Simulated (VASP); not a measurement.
# YPb3 (Pm-3m) in VASP: single point with r2SCAN

Aim: the single point of YPb3 with r2SCAN.

All numbers are computed with VASP 6.6.1; they aren't measurements. Logs are shortened: lines on timing, memory, paths and dates and some standing lists are left out, and cuts for length are marked.

## (1) The cell of the first run

It takes space group Pm-3m (No. 221, cubic). The conventional cell has a = 4.861 Å, b = 4.861 Å, c = 4.861 Å, α = 90.00°, β = 90.00°, γ = 90.00°. Within 4.5 Å of Y (site symmetry m-3m) lie 12 Pb at 3.44 Å. Within 4.5 Å of Pb (site symmetry 4/mmm) lie 4 Y at 3.44 Å and 8 Pb at 3.44 Å.

## (2) Single point, r2SCAN

POSCAR reads:

```
YPb3
1.0
    4.8610792560      0.0000000000      0.0000000000
    0.0000000000      4.8610792560      0.0000000000
    0.0000000000      0.0000000000      4.8610792560
Y Pb
1 3
Direct
    0.0000000000      0.0000000000      0.0000000000
    0.0000000000      0.5000000000      0.5000000000
    0.5000000000      0.0000000000      0.5000000000
    0.5000000000      0.5000000000      0.0000000000
```

INCAR.step1 reads:

```
SYSTEM = YPb3
PREC = Accurate
ENCUT = 520
ISMEAR = 0
SIGMA = 0.1
LREAL = .False.
LASPH = .True.
NELM = 100
NBANDS = 34
GGA = PE
ALGO = Normal
EDIFF = 1E-4
LWAVE = .True.
LCHARG = .False.
```

INCAR.step2 reads:

```
SYSTEM = YPb3
PREC = Accurate
ENCUT = 520
EDIFF = 1E-6
ISMEAR = 0
SIGMA = 0.1
LREAL = .False.
LASPH = .True.
NELM = 100
ALGO = Normal
ISIF = 2
LWAVE = .False.
LCHARG = .False.
METAGGA = R2SCAN
LMIXTAU = .True.
NBANDS = 34
ISTART = 1
```

KPOINTS reads:

```
regular mesh
0
Gamma
  10 10 10
  0 0 0
```

Potentials or basis: VASP PAW PBE potentials, release 64 (Y_sv, Pb_d).

Command:

```sh
> cat potpaw_PBE.64/Y_sv/POTCAR potpaw_PBE.64/Pb_d/POTCAR > POTCAR
> cp INCAR.step1 INCAR
> mpirun -np 1 vasp_std > vasp.out
> cp INCAR.step2 INCAR
> mpirun -np 1 vasp_std > vasp.out
```

OUTCAR:

```text
SYSTEM = YPb3
   PREC = Accurate
   ENCUT = 520
   EDIFF = 1E-6
   ISMEAR = 0
   LREAL = .False.
   LASPH = .True.
   NELM = 100
   ISIF = 2
   METAGGA = R2SCAN
   ISTART = 1

 ion  position               nearest neighbor table
   1  0.000  0.000  0.000-   2 3.44   3 3.44   4 3.44   2 3.44   3 3.44   2 3.44   4 3.44   2 3.44
                             3 3.44   4 3.44   3 3.44   4 3.44
   2  0.000  0.500  0.500-   1 3.44   3 3.44   4 3.44   1 3.44   4 3.44   1 3.44   3 3.44   1 3.44
                             3 3.44   4 3.44   4 3.44   3 3.44
   3  0.500  0.000  0.500-   1 3.44   2 3.44   4 3.44   1 3.44   4 3.44   2 3.44   4 3.44   4 3.44
                             1 3.44   2 3.44   1 3.44   2 3.44
   4  0.500  0.500  0.000-   1 3.44   2 3.44   3 3.44   2 3.44   3 3.44   1 3.44   3 3.44   3 3.44
                             1 3.44   2 3.44   2 3.44   1 3.44

  LATTYP: Found a simple cubic cell.
 ALAT       =     4.8610792560

  Lattice vectors:

 A1 = (   4.8610792560,   0.0000000000,   0.0000000000)
 A2 = (   0.0000000000,   4.8610792560,   0.0000000000)
 A3 = (   0.0000000000,   0.0000000000,   4.8610792560)

Analysis of symmetry for initial positions (statically):
=====================================================================
 Subroutine PRICEL returns:
 Original cell was already a primitive cell.

 Routine SETGRP: Setting up the symmetry group for a
 simple cubic supercell.

 Subroutine GETGRP returns: Found 48 space group operations
 (whereof 48 operations were pure point group operations)
 out of a pool of 48 trial point group operations.

The static configuration has the point symmetry O_h .

Analysis of symmetry for dynamics (positions and initial velocities):
=====================================================================
 Subroutine PRICEL returns:
 Original cell was already a primitive cell.

 Routine SETGRP: Setting up the symmetry group for a
 simple cubic supercell.

 Subroutine GETGRP returns: Found 48 space group operations
 (whereof 48 operations were pure point group operations)
 out of a pool of 48 trial point group operations.

The dynamic configuration has the point symmetry O_h .

 Subroutine INISYM returns: Found 48 space group operations
 (whereof 48 operations are pure point group operations),
 and found     1 'primitive' translations

----------------------------------------------------------------------------------------

                                     Primitive cell

  volume of cell :     114.8677

  direct lattice vectors                    reciprocal lattice vectors
     4.861079256  0.000000000  0.000000000     0.205715634  0.000000000  0.000000000
     0.000000000  4.861079256  0.000000000     0.000000000  0.205715634  0.000000000
     0.000000000  0.000000000  4.861079256     0.000000000  0.000000000  0.205715634

  length of vectors
     4.861079256  4.861079256  4.861079256     0.205715634  0.205715634  0.205715634

  position of ions in fractional coordinates (direct lattice)
     0.000000000  0.000000000  0.000000000
     0.000000000  0.500000000  0.500000000
     0.500000000  0.000000000  0.500000000
     0.500000000  0.500000000  0.000000000

  ion indices of the primitive-cell ions
   primitive index   ion index
                 1           1
                 2           2
                 3           3
                 4           4

----------------------------------------------------------------------------------------

 KPOINTS: regular mesh

Automatic generation of k-mesh.
 Grid dimensions read from file:
 generate k-points for:   10   10   10

 Generating k-lattice:

  Cartesian coordinates                     Fractional coordinates (reciprocal lattice)
     0.020571563  0.000000000  0.000000000     0.100000000  0.000000000  0.000000000
     0.000000000  0.020571563  0.000000000     0.000000000  0.100000000  0.000000000
     0.000000000  0.000000000  0.020571563     0.000000000  0.000000000  0.100000000

  Length of vectors
     0.020571563  0.020571563  0.020571563

  Shift w.r.t. Gamma in fractional coordinates (k-lattice)
     0.000000000  0.000000000  0.000000000

 Subroutine IBZKPT returns following result:
 ===========================================

 Found     56 irreducible k-points:

 Following reciprocal coordinates:
            Coordinates               Weight
  0.000000  0.000000  0.000000      1.000000
  0.100000  0.000000  0.000000      6.000000
  0.200000  0.000000  0.000000      6.000000
  0.300000  0.000000  0.000000      6.000000
  0.400000  0.000000  0.000000      6.000000
  0.500000  0.000000  0.000000      3.000000
[... 16 lines left out ...]
  0.200000  0.100000  0.100000     24.000000
  0.300000  0.100000  0.100000     24.000000
 [... further k-points ...]
   k-points           NKPTS =     56   k-points in BZ     NKDIM =     56   number of bands    NBANDS=     34
   number of dos      NEDOS =    301   number of ions     NIONS =      4
   total plane-waves  NPLWV =  46656
   dimension x,y,z NGX =    36 NGY =   36 NGZ =   36
   dimension x,y,z NGXF=    72 NGYF=   72 NGZF=   72
   ions per type =               1   3
   NGX,Y,Z   is equivalent  to a cutoff of  12.31, 12.31, 12.31 a.u.
   NGXF,Y,Z  is equivalent  to a cutoff of  24.62, 24.62, 24.62 a.u.
 SYSTEM =  YPb3
   PREC   = accura    normal or accurate (medium, high low for compatibility)
   ISTART =      1    job   : 0-new  1-cont  2-samecut
   ICHARG =      0    charge: 1-file 2-atom 10-const
   ISPIN  =      1    spin polarized calculation?
   LNONCOLLINEAR =      F non collinear calculations
   LSORBIT =      F    spin-orbit coupling
   LASPH  =      T    aspherical Exc in radial PAW
   ENCUT  =  520.0 eV  38.22 Ry    6.18 a.u.   9.04  9.04  9.04*2*pi/ulx,y,z
   NELM   =    100;   NELMIN=  2; NELMDL=  0     # of ELM steps
   EDIFF  = 0.1E-05   stopping-criterion for ELM
   LREAL  =      F    real-space projection
   EDIFFG = 0.1E-04   stopping-criterion for IOM
   NSW    =      0    number of steps for IOM
   IBRION =     -1    ionic relax: 0-MD 1-quasi-New 2-CG
   NFREE  =      0    steps in history (QN), initial steepest desc. (CG)
   ISIF   =      2    stress and relaxation
   ISYM   =      2    0-nonsym 1-usesym 2-fastsym
   POTIM  = 0.5000    time-step for ionic-motion
   TEBEG  =    0.0;   TEEND  =   0.0 temperature during run
   PSTRESS=    0.0 pullay stress
   NELECT =      53.0000    total number of electrons
   NUPDOWN=      -1.0000    fix difference up-down
   EMIN   =  10.00;   EMAX   =-10.00  energy-range for DOS
   EFERMI =   0.00;   METHOD = LEGACY
   ISMEAR =     0;   SIGMA  =   0.10  broadening in eV -4-tet -1-fermi 0-gaus
   EFERMI_NEDOS =   21; number of points for ismear=-14 and -15
   IALGO  =     38    algorithm
   IMIX   =      4    mixing-type and parameters
     AMIX     =   0.40;   BMIX     =  1.00
     AMIX_MAG =   1.60;   BMIX_MAG =  1.00
  volume/ion in A,a.u.               =      28.72       193.79
  Fermi-wavevector in a.u.,A,eV,Ry     =   1.265030  2.390560 21.773408  1.600300
  Thomas-Fermi vector in A             =   2.398304
   LORBIT       =      0    0 simple, 1 ext, 2 COOP (PROOUT), +10 PAW based schemes
   METAGGA = R2SCAN    functional components
   LHFCALC =     F    Hartree Fock is set to
   AEXX    =    0.0000 exact exchange contribution
   IVDW    =     0    specifies the selected vdW correction
   LEPSILON=     F    determine dielectric tensor
   LRPA    =     F    only Hartree local field effects (RPA)
 non-spin polarized calculation
 Gauss-broadening in eV      SIGMA  =   0.10
  energy-cutoff  :      520.00
  volume of cell :      114.87
 maximum number of plane-waves:      3136
   NGX = 19   NGY = 19   NGZ = 19

 number of electron      53.0000024 magnetization

 Free energy of the ion-electron system (eV)
  ---------------------------------------------------
  ext. energy  EPLUGINS =         0.00000000
  ---------------------------------------------------
  free energy    TOTEN  =      -190.61882723 eV

  energy without entropy =     -190.61090300  energy(sigma->0) =     -190.61486512

 E-fermi :   7.0972     XC(G=0): -11.1046

 val. band max:        7.0826728131   @ k =   0.3000   0.3000   0.0000
 cond. band min:       7.1455160103   @ k =   0.1000   0.1000   0.0000
 fundamental gap:      0.0628431972
 Fermi energy:         7.0972063072

 k-point     1 :       0.0000    0.0000    0.0000
  band No.  band energies     occupation
      1     -38.2534      2.00000
      2     -17.5646      2.00000
      3     -17.5646      2.00000
      4     -17.5646      2.00000
      5     -10.7349      2.00000
      6     -10.7349      2.00000
[... 26 lines left out ...]
     33       9.0117      0.00000
     34       9.0117      0.00000

 k-point     2 :       0.1000    0.0000    0.0000
  band No.  band energies     occupation
      1     -38.2533      2.00000
      2     -17.5667      2.00000
      3     -17.5648      2.00000
      4     -17.5648      2.00000
      5     -10.7328      2.00000
      6     -10.7234      2.00000
[... 26 lines left out ...]
     33       9.5929      0.00000
     34      10.0084      0.00000

 k-point     3 :       0.2000    0.0000    0.0000
  band No.  band energies     occupation
      1     -38.2532      2.00000
      2     -17.5721      2.00000
      3     -17.5654      2.00000
      4     -17.5654      2.00000
      5     -10.7272      2.00000
      6     -10.6928      2.00000
[... 26 lines left out ...]
     33      10.2480      0.00000
     34      10.4776      0.00000
[... 704 lines left out ...]
 k-point    23 :       0.2000    0.1000    0.1000
  band No.  band energies     occupation
      1     -38.2532      2.00000
      2     -17.5725      2.00000
      3     -17.5675      2.00000
      4     -17.5668      2.00000
      5     -10.7116      2.00000
      6     -10.6901      2.00000
[... 26 lines left out ...]
     33      10.2787      0.00000
     34      10.9084      0.00000

 k-point    24 :       0.3000    0.1000    0.1000
  band No.  band energies     occupation
      1     -38.2531      2.00000
      2     -17.5785      2.00000
      3     -17.5682      2.00000
      4     -17.5672      2.00000
      5     -10.7023      2.00000
      6     -10.6586      2.00000
[... 26 lines left out ...]
     33      10.6465      0.00000
     34      10.8188      0.00000

 [... further k-points ...]
[... 5 lines left out ...]
  --------------------------------------------------------------------------------------
  -------------------------------------------------------------------------------------
  Total       -0.0192111     -0.0192111     -0.0192111      0.0000000      0.0000000     -0.0000000
  in kB       -0.2679563     -0.2679563     -0.2679563      0.0000000      0.0000000     -0.0000000
  external PRESSURE =      -0.2679563 kB  Pullay stress =       0.0000000 kB

 VOLUME and BASIS-vectors are now :
 -----------------------------------------------------------------------------
  energy-cutoff  :      520.00
  volume of cell :      114.87
      direct lattice vectors                 reciprocal lattice vectors
     4.861079256  0.000000000  0.000000000     0.205715634  0.000000000  0.000000000
     0.000000000  4.861079256  0.000000000     0.000000000  0.205715634  0.000000000
     0.000000000  0.000000000  4.861079256     0.000000000  0.000000000  0.205715634

 POSITION                                       TOTAL-FORCE (eV/Angst)
 -----------------------------------------------------------------------------------
      0.00000      0.00000      0.00000         0.000000      0.000000      0.000000
      0.00000      2.43054      2.43054         0.000000      0.000000      0.000000
      2.43054      0.00000      2.43054         0.000000      0.000000      0.000000
      2.43054      2.43054      0.00000         0.000000      0.000000      0.000000
 -----------------------------------------------------------------------------------
    total drift:                                0.000000      0.000000      0.000000

  FREE ENERGIE OF THE ION-ELECTRON SYSTEM (eV)
  ---------------------------------------------------
  free  energy   TOTEN  =      -190.6188272288 eV

  energy  without entropy=     -190.6109030023  energy(sigma->0) =     -190.61486512
```

Wall time 8.2 min (1 thread of Intel Xeon Platinum 8259CL at 2.50GHz (Skylake/Cascade Lake), shared host); peak memory 0.36 GiB.

What came out:

| Item | Value |
| --- | --- |
| Free energy | -190.6188 eV |
| Pressure | 0.0 GPa |
| Band gap on the k mesh | zero (an odd number of electrons rules out a gap without spin polarisation) |

Caveat: the PAW data sets were made with another functional, which shifts forces and pressure a little; spin-orbit coupling is left out, which moves the levels of the heavy elements.
